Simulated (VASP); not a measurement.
**How PAW data sets and SCF solver change a VASP run on GaP**

How sensitive are energy and pressure of GaP to the PAW data sets and SCF solver? The series runs use r2SCAN. The PAW data sets tried: minimal 64: Ga P; recommended 64: Ga_d P; recommended 54: Ga_d P; gw 64: Ga_d_GW P_GW; hard 64: Ga_h P_h. The SCF solver tried: ALGO = Normal; ALGO = Fast; ALGO = VeryFast; ALGO = All; ALGO = Damped; AMIX = 0.1, BMIX = 0.01; AMIX = 0.8; IMIX = 1, AMIX = 0.2. The start is a cell from a database of measured crystal structures.

Main program and level: VASP 6.6.1; r2SCAN; plane waves and PAW (Ga, P), in the first sound run; inputs show where later runs differ.

### Step 1. Starting point

It takes space group F-43m (No. 216, cubic). The conventional cell has a = 5.451 Å, b = 5.451 Å, c = 5.451 Å, α = 90.00°, β = 90.00°, γ = 90.00°. Ga has 4 P at 2.36 Å nearest. Nearest to P lie 4 Ga at 2.36 Å. Farther neighbours are not listed.

### Step 2. PAW data sets: minimal 64: Ga P

Data sets differ in which electrons are valence and how hard the partial waves are. r2SCAN adds the kinetic-energy density, costs more than a GGA and is run with LASPH.

File INCAR:

```
SYSTEM = GaP
PREC = Accurate
ENCUT = 400
EDIFF = 1E-06
NELM = 100
ISMEAR = -1
SIGMA = 0.05
LREAL = .FALSE.
ALGO = Normal
METAGGA = R2SCAN
LASPH = .TRUE.
NBANDS = 10
LORBIT = 11
LWAVE = .FALSE.
LCHARG = .FALSE.
KPAR = 2
ISIF = 2
```

File POSCAR:

```
GaP
1.0
    0.0000000000      2.7252500000      2.7252500000
    2.7252500000      0.0000000000      2.7252500000
    2.7252500000      2.7252500000      0.0000000000
Ga P
1 1
Direct
    0.0000000000      0.0000000000      0.0000000000
    0.2500000000      0.2500000000      0.2500000000
```

File KPOINTS:

```
Automatic mesh
0
Gamma
7 7 7
0 0 0
```

PAW data sets: Ga and P (PBE family, release 64).

Command:

```bash
$ mpirun -np 2 vasp_std
```

The program printed:

```text
[banner, memory and clock lines left out]
running    2 mpi-ranks, on    1 nodes
 distrk:  each k-point on    1 cores,    2 groups
 distr:  one band on    1 cores,    1 groups

 POSCAR found type information on POSCAR GaP
 POSCAR found :  2 types and       2 ions
|                                                                             |
|               ----> ADVICE to this user running VASP <----                  |
|                                                                             |
|     You enforced a specific xc type in the INCAR file but a different       |
|     [... a line on the potential file left out ...]
|     I HOPE YOU KNOW WHAT YOU ARE DOING!                                     |
|                                                                             |

 LDA part: xc-table for (None), standard interpolation
 POSCAR, INCAR and KPOINTS ok, starting setup
 FFT: planning ... GRIDC
 FFT: planning ... GRID_SOFT
 FFT: planning ... GRID
 WAVECAR not read
 entering main loop
       N       E                     dE             d eps       ncg     rms          rms(c)
DAV:   1    -0.173188062061E+01   -0.17319E+01   -0.33513E+03   400   0.585E+02
DAV:   2    -0.219214623714E+02   -0.20190E+02   -0.19566E+02   534   0.922E+01
DAV:   3    -0.225570799387E+02   -0.63562E+00   -0.63504E+00   496   0.164E+01
DAV:   4    -0.225601615951E+02   -0.30817E-02   -0.30812E-02   512   0.132E+00
DAV:   5    -0.225601866368E+02   -0.25042E-04   -0.25041E-04   500   0.108E-01    0.545E+00
DAV:   6    -0.214444588416E+02    0.11157E+01   -0.41901E-01   420   0.361E+00    0.382E+00
DAV:   7    -0.214384015877E+02    0.60573E-02   -0.22605E-01   448   0.231E+00    0.120E+00
DAV:   8    -0.214377641657E+02    0.63742E-03   -0.21437E-02   464   0.706E-01    0.233E-01
DAV:   9    -0.214378554971E+02   -0.91331E-04   -0.10333E-03   462   0.228E-01    0.939E-02
DAV:  10    -0.214378455864E+02    0.99107E-05   -0.72148E-05   460   0.474E-02    0.451E-02
DAV:  11    -0.214378735423E+02   -0.27956E-04   -0.34534E-05   438   0.491E-02    0.662E-03
DAV:  12    -0.214378739305E+02   -0.38825E-06   -0.62923E-07   448   0.516E-03
   1 F= -.21437874E+02 E0= -.21437874E+02  d E =-.321513E-09
```

Elapsed: 35 s, on 2 MPI ranks of AMD EPYC 7R43, shared host; peak memory 0.23 GiB; 68 s of CPU time.

The logs omit lines about the potential files and the build; timing stands in the text.

Parts of OUTCAR (step 2):

```text
ion  position               nearest neighbor table
   1  0.000  0.000  0.000-   2 2.36   2 2.36   2 2.36   2 2.36
   2  0.250  0.250  0.250-   1 2.36   1 2.36   1 2.36   1 2.36

  LATTYP: Found a face centered cubic cell.
 ALAT       =     5.4505000000

 Subroutine GETGRP returns: Found 24 space group operations
 (whereof 24 operations were pure point group operations)

The static configuration has the point symmetry T_d .

 Found     20 irreducible k-points:

   k-points           NKPTS =     20   k-points in BZ     NKDIM =     20   number of bands    NBANDS=     10

   dimension x,y,z NGX =    28 NGY =   28 NGZ =   28
   dimension x,y,z NGXF=    56 NGYF=   56 NGZF=   56

   ENCUT  =  400.0 eV  29.40 Ry    5.42 a.u.   6.29  6.29  6.29*2*pi/ulx,y,z

   NELECT =       8.0000    total number of electrons

 k-points in reciprocal lattice and weights: Automatic mesh
   0.00000000  0.00000000  0.00000000       0.003
   0.14285714  0.00000000  0.00000000       0.023
   0.28571429  0.00000000  0.00000000       0.023
   0.42857143  0.00000000  0.00000000       0.023
   0.14285714  0.14285714  0.00000000       0.017
   0.28571429  0.14285714  0.00000000       0.070
   0.42857143  0.14285714  0.00000000       0.070
  -0.42857143  0.14285714  0.00000000       0.070
  -0.28571429  0.14285714  0.00000000       0.070
[...]
-0.42857143  0.42857143  0.14285714       0.070
  -0.28571429  0.42857143  0.14285714       0.070

 average (electrostatic) potential at core
       1 -17.1327       2 -87.7283

 E-fermi :   4.0479

 k-point     1 :       0.0000    0.0000    0.0000
  band No.  band energies     occupation
      1      -9.8617      2.00000
      2       3.1210      2.00000
      3       3.1210      2.00000
      4       3.1210      2.00000
      5       5.5508      0.00000
      6       7.3694      0.00000
      7       7.3694      0.00000
      8       7.3694      0.00000
      9      12.6160      0.00000
    ...

 k-point     2 :       0.1429    0.0000    0.0000
  band No.  band energies     occupation
      1      -9.6067      2.00000
      2       1.1654      2.00000
      3       2.8245      2.00000
      4       2.8246      2.00000
      5       6.0663      0.00000
      6       7.8248      0.00000
      7       7.8248      0.00000
      8       8.2880      0.00000
      9      12.6911      0.00000
    ...

 k-point     3 :       0.2857    0.0000    0.0000
  band No.  band energies     occupation
      1      -8.8937      2.00000
      2      -1.4634      2.00000
      3       2.3200      2.00000
      4       2.3200      2.00000
      5       5.6045      0.00000
      6       8.3232      0.00000
      7       8.3232      0.00000
      8      10.6543      0.00000
      9      12.8420      0.00000
    ...

  Total        0.2100741      0.2100741      0.2100741     -0.0000000      0.0000000     -0.0000000
  in kB        8.3144582      8.3144582      8.3144582     -0.0000000      0.0000000     -0.0000000
  external PRESSURE =       8.3144582 kB  Pullay stress =       0.0000000 kB

  energy-cutoff  :      400.00
  volume of cell :       40.48
      direct lattice vectors                 reciprocal lattice vectors
     0.000000000  2.725250000  2.725250000    -0.183469406  0.183469406  0.183469406
     2.725250000  0.000000000  2.725250000     0.183469406 -0.183469406  0.183469406
     2.725250000  2.725250000  0.000000000     0.183469406  0.183469406 -0.183469406

 POSITION                                       TOTAL-FORCE (eV/Angst)
 -----------------------------------------------------------------------------------
      0.00000      0.00000      0.00000        -0.000000     -0.000000     -0.000000
      1.36262      1.36262      1.36262         0.000000      0.000000      0.000000
 -----------------------------------------------------------------------------------
    total drift:                                0.000000      0.000000      0.000000

  FREE ENERGIE OF THE ION-ELECTRON SYSTEM (eV)
  ---------------------------------------------------
  free  energy   TOTEN  =       -21.4378739305 eV

  energy  without entropy=      -21.4378739302  energy(sigma->0) =      -21.43787393

 total charge
# of ion       s       p       d       tot
------------------------------------------
    1        1.068   1.312   0.182   2.562
    2        1.010   1.545   0.000   2.555
--------------------------------------------------
tot          2.078   2.857   0.182   5.117

[... 3 further parts left out ...]
```

The gap is read on the k-mesh alone, so it is an upper bound where the band edges lie off the mesh. Spin-orbit coupling is off here; it would split degenerate levels. The PAW data sets were made with PBE, which is usual practice but a small mismatch for other functionals. The data set Ga keeps the semicore shell frozen, which is cheaper and a little less accurate.

This step gave:

```yaml
scf_cycles: 12
electrons: 8
bands: 10
irreducible_k_points: 20
symmetry_operations: 24
free_energy_toten: -21.44 eV
fermi_energy: 4.048 eV
pressure: 0.8314 GPa
metallic: no
valence_top_at_k: 0, 0, 0
conduction_bottom_at_k: 0.4286, 0.4286, 0
least_direct_gap_at_k: 0, 0, 0
gap_on_the_k_mesh: 1.886 eV
least_direct_gap_on_the_k_mesh: 2.430 eV
```

The series starts at -10.7189 eV an atom and 0.83 GPa, after 12 cycles in 35 s.

### Step 3. PAW data sets: recommended 64: Ga d P

This step: r2SCAN; plane waves and PAW (Ga_d, P) (VASP 6.6.1).

INCAR: that of step 2 with these lines changed.

```diff
@@ -11,3 +11,3 @@
 LASPH = .TRUE.
-NBANDS = 10
+NBANDS = 15
 LORBIT = 11
```

POSCAR is that of step 2.

KPOINTS is that of step 2.

The projector-augmented-wave data sets are Ga_d and P (PBE family, release 64).

Command:

```bash
$ mpirun -np 2 vasp_std
```

The program printed:

```text
[banner, memory and clock lines left out]
running    2 mpi-ranks, on    1 nodes
[...]
[... a notice as in an earlier step ...]

 LDA part: xc-table for (None), standard interpolation
 POSCAR, INCAR and KPOINTS ok, starting setup
[...]
entering main loop
       N       E                     dE             d eps       ncg     rms          rms(c)
DAV:   1     0.615265260156E+02    0.61527E+02   -0.81120E+03   616   0.150E+03
DAV:   2    -0.176469879091E+02   -0.79174E+02   -0.75297E+02   656   0.297E+02
DAV:   3    -0.236326400629E+02   -0.59857E+01   -0.59618E+01   761   0.663E+01
DAV:   4    -0.237352242531E+02   -0.10258E+00   -0.10256E+00   695   0.939E+00
[...]
DAV:  11    -0.214576399046E+02    0.16001E-05   -0.19679E-05   698   0.402E-02    0.600E-03
DAV:  12    -0.214576378917E+02    0.20129E-05   -0.17490E-06   668   0.113E-02    0.270E-03
DAV:  13    -0.214576386211E+02   -0.72943E-06   -0.30314E-07   398   0.848E-03
   1 F= -.21457639E+02 E0= -.21457639E+02  d E =-.457023E-09
```

Elapsed: 53 s, on 2 MPI ranks; peak memory 0.22 GiB.

From OUTCAR (step 3):

```text
  Total       -0.0634445     -0.0634445     -0.0634445     -0.0000000      0.0000000     -0.0000000
  in kB       -2.5110510     -2.5110510     -2.5110510     -0.0000000      0.0000000     -0.0000000
  external PRESSURE =      -2.5110510 kB  Pullay stress =       0.0000000 kB

 POSITION                                       TOTAL-FORCE (eV/Angst)
 -----------------------------------------------------------------------------------
      0.00000      0.00000      0.00000        -0.000000      0.000000      0.000000
      1.36262      1.36262      1.36262         0.000000     -0.000000     -0.000000
 -----------------------------------------------------------------------------------
    total drift:                               -0.000003     -0.000003     -0.000003

  FREE ENERGIE OF THE ION-ELECTRON SYSTEM (eV)
  ---------------------------------------------------
  free  energy   TOTEN  =       -21.4576386211 eV

  energy  without entropy=      -21.4576386207  energy(sigma->0) =      -21.45763862

[... 1 part as in an earlier step ...]

[... 2 further parts left out ...]
[key lines of the parts left out:]
E-fermi :   5.3720
```

With 18 valence electrons the pressure is -0.25 GPa, -1.08 GPa from the first of the series, after 13 cycles in 53 s.

### Step 4. PAW data sets: recommended 54: Ga d P

INCAR is that of step 3.

POSCAR is that of step 3.

KPOINTS is that of step 3.

The projector-augmented-wave data sets are Ga_d and P (PBE family, release 54).

Command:

```bash
$ mpirun -np 2 vasp_std
```

The program printed:

```text
[... set-up lines as in an earlier step ...]
 entering main loop
       N       E                     dE             d eps       ncg     rms          rms(c)
[... 13 cycles as in an earlier step ...]
   1 F= -.21457639E+02 E0= -.21457639E+02  d E =-.457023E-09
```

Elapsed: 49 s, on 2 MPI ranks; peak memory 0.23 GiB.

OUTCAR, selected parts (step 4):

```text
[... 6 parts as in an earlier step ...]

[... 1 further part left out ...]
[key lines of the parts left out:]
E-fermi :   5.3720
```

With 18 valence electrons the pressure is -0.25 GPa, -1.08 GPa from the first of the series, after 13 cycles in 49 s.

### Step 5. PAW data sets: GW 64: Ga d GW P GW

This step: r2SCAN; plane waves and PAW (Ga_d_GW, P_GW) (VASP 6.6.1).

INCAR: that of step 4 with these lines changed.

```diff
@@ -2,3 +2,3 @@
 PREC = Accurate
-ENCUT = 400
+ENCUT = 530
 EDIFF = 1E-06
```

POSCAR is that of step 4.

KPOINTS is that of step 4.

PAW data sets: Ga_d_GW and P_GW (PBE family, release 64).

Command:

```bash
$ mpirun -np 2 vasp_std
```

The program printed:

```text
[... set-up lines as in an earlier step ...]
 entering main loop
       N       E                     dE             d eps       ncg     rms          rms(c)
DAV:   1     0.116508275944E+03    0.11651E+03   -0.10694E+04   640   0.162E+03
DAV:   2    -0.119676836611E+02   -0.12848E+03   -0.12434E+03   656   0.375E+02
DAV:   3    -0.236149944206E+02   -0.11647E+02   -0.11565E+02   860   0.136E+02
DAV:   4    -0.240675216489E+02   -0.45253E+00   -0.45241E+00   857   0.292E+01
[...]
DAV:  11    -0.214738882556E+02   -0.24461E-04   -0.87174E-05   991   0.134E-01    0.138E-02
DAV:  12    -0.214738708332E+02    0.17422E-04   -0.72321E-05   838   0.236E-01    0.229E-03
DAV:  13    -0.214738714875E+02   -0.65434E-06   -0.88638E-07   483   0.209E-02
   1 F= -.21473871E+02 E0= -.21473871E+02  d E =-.468200E-09
```

Run time: 74 s. Hardware: 2 MPI ranks; peak memory 0.27 GiB.

Parts of OUTCAR (step 5):

```text
  Total        0.0462659      0.0462659      0.0462659      0.0000000      0.0000000      0.0000000
  in kB        1.8311442      1.8311442      1.8311442      0.0000000      0.0000000      0.0000000
  external PRESSURE =       1.8311442 kB  Pullay stress =       0.0000000 kB

 POSITION                                       TOTAL-FORCE (eV/Angst)
 -----------------------------------------------------------------------------------
      0.00000      0.00000      0.00000        -0.000000     -0.000000     -0.000000
      1.36262      1.36262      1.36262         0.000000      0.000000      0.000000
 -----------------------------------------------------------------------------------
    total drift:                                0.000110      0.000110      0.000110

  FREE ENERGIE OF THE ION-ELECTRON SYSTEM (eV)
  ---------------------------------------------------
  free  energy   TOTEN  =       -21.4738714875 eV

  energy  without entropy=      -21.4738714870  energy(sigma->0) =      -21.47387149

[... 1 part as in an earlier step ...]

[... 2 further parts left out ...]
[key lines of the parts left out:]
E-fermi :   5.0759
```

With 18 valence electrons the pressure is 0.18 GPa, -0.65 GPa from the first of the series, after 13 cycles in 74 s.

### Step 6. PAW data sets: hard 64: Ga h P h

This step: r2SCAN; plane waves and PAW (Ga_h, P_h) (VASP 6.6.1).

INCAR is that of step 5.

POSCAR is that of step 5.

KPOINTS is that of step 5.

Potentials, in the order of the species: Ga_h and P_h (PBE family, release 64).

Command:

```bash
$ mpirun -np 2 vasp_std
```

The program printed:

```text
[... set-up lines as in an earlier step ...]
 entering main loop
       N       E                     dE             d eps       ncg     rms          rms(c)
DAV:   1     0.982730929732E+02    0.98273E+02   -0.92719E+03   600   0.144E+03
DAV:   2    -0.183595422192E+02   -0.11663E+03   -0.11246E+03   628   0.333E+02
DAV:   3    -0.245847025819E+02   -0.62252E+01   -0.61967E+01   838   0.822E+01
DAV:   4    -0.247232369319E+02   -0.13853E+00   -0.13849E+00   769   0.131E+01
[...]
DAV:  14    -0.214667142718E+02   -0.58647E-05   -0.37502E-06   747   0.505E-02    0.120E-02
DAV:  15    -0.214667111129E+02    0.31588E-05   -0.11221E-07   489   0.675E-03    0.212E-03
DAV:  16    -0.214667112292E+02   -0.11623E-06   -0.22515E-08   391   0.330E-03
   1 F= -.21466711E+02 E0= -.21466711E+02  d E =-.493036E-09
```

Elapsed: 75 s, on 2 MPI ranks; peak memory 0.25 GiB; 2.5 min of CPU time.

From OUTCAR (step 6):

```text
  Total       -0.1235818     -0.1235818     -0.1235818      0.0000000      0.0000000      0.0000000
  in kB       -4.8912089     -4.8912089     -4.8912089      0.0000000      0.0000000      0.0000000
  external PRESSURE =      -4.8912089 kB  Pullay stress =       0.0000000 kB

 POSITION                                       TOTAL-FORCE (eV/Angst)
 -----------------------------------------------------------------------------------
      0.00000      0.00000      0.00000         0.000000      0.000000      0.000000
      1.36262      1.36262      1.36262        -0.000000     -0.000000     -0.000000
 -----------------------------------------------------------------------------------
    total drift:                                0.000043      0.000043      0.000042

  FREE ENERGIE OF THE ION-ELECTRON SYSTEM (eV)
  ---------------------------------------------------
  free  energy   TOTEN  =       -21.4667112292 eV

  energy  without entropy=      -21.4667112287  energy(sigma->0) =      -21.46671123

[... 2 parts as in an earlier step ...]

[... 1 further part left out ...]
[key lines of the parts left out:]
E-fermi :   6.3281
```

With 18 valence electrons the pressure is -0.49 GPa, -1.32 GPa from the first of the series, after 16 cycles in 75 s.

### Step 7. The PAW data sets series as a table

This step: convergence of r2SCAN results with the datasets; plane waves and PAW (VASP 6.6.1).

No new run; the numbers come from the runs before.

Results of the series, by row:

```
                       setting     status  pressure (GPa)  gap (eV)  SCF cycles  wall time (s)
      minimal 64: Ga P, 400 eV  converged          0.8314     1.886          12             35
recommended 64: Ga_d P, 400 eV  converged         -0.2511      1.85          13             53
recommended 54: Ga_d P, 400 eV  converged         -0.2511      1.85          13             49
   gw 64: Ga_d_GW P_GW, 530 eV  converged          0.1831     1.847          13             74
     hard 64: Ga_h P_h, 530 eV  converged         -0.4891     1.843          16             75
```

### Step 8. SCF solver: ALGO = Normal

This step: r2SCAN; plane waves and PAW (Ga_d, P) (VASP 6.6.1).

All solvers should reach one answer; they differ in cycles and robustness.

INCAR: that of step 6 with these lines changed.

```diff
@@ -2,3 +2,3 @@
 PREC = Accurate
-ENCUT = 530
+ENCUT = 400
 EDIFF = 1E-06
```

POSCAR is that of step 6.

KPOINTS is that of step 6.

The projector-augmented-wave data sets are Ga_d and P (PBE family, release 64).

Command:

```bash
$ mpirun -np 2 vasp_std
```

The program printed:

```text
[... set-up lines as in an earlier step ...]
 entering main loop
       N       E                     dE             d eps       ncg     rms          rms(c)
[... 13 cycles as in an earlier step ...]
   1 F= -.21457639E+02 E0= -.21457639E+02  d E =-.457023E-09
```

The job ended after 33 s (2 MPI ranks; peak memory 0.24 GiB).

Parts of OUTCAR (step 8):

```text
   NELECT =      18.0000    total number of electrons

 E-fermi :   5.3720

 k-point     1 :       0.0000    0.0000    0.0000
  band No.  band energies     occupation
    ...
      5     -10.4123      2.00000
      6      -8.5583      2.00000
      7       4.4633      2.00000
      8       4.4633      2.00000
      9       4.4633      2.00000
     10       6.8072      0.00000
     11       8.6532      0.00000
     12       8.6534      0.00000
     13       8.6534      0.00000
     14      13.9239      0.00000
    ...

[... 12 parts as in an earlier step ...]

[... 9 further parts left out ...]
```

This step gave:

```yaml
scf_cycles: 13
free_energy_toten: -21.46 eV
fermi_energy: 5.372 eV
pressure: -0.2511 GPa
gap_on_the_k_mesh: 1.850 eV
least_direct_gap_on_the_k_mesh: 2.344 eV
```

The series starts at -10.7288 eV an atom and -0.25 GPa, after 13 cycles in 33 s.

[end of part 1 of 2]

[Lines on the potential files, build, host, timing and source positions are cut from VASP's logs without a mark.]

[Logs are printed without paths, hosts, clocks, repeated set-up lines and the standing remarks that a program may print on its own settings, such as how far it seeks lower states.]

[Hosts, paths, dates, database ids (printed as entryN), source tags and the programs' standing remarks are cut or masked in the printed files.]

[A measured line is paired with the nearest computed mode of its activity, which favours agreement.]

[In band tables of VASP the shares of atoms and orbitals are scaled to a sum of 1 inside the atoms' spheres.]
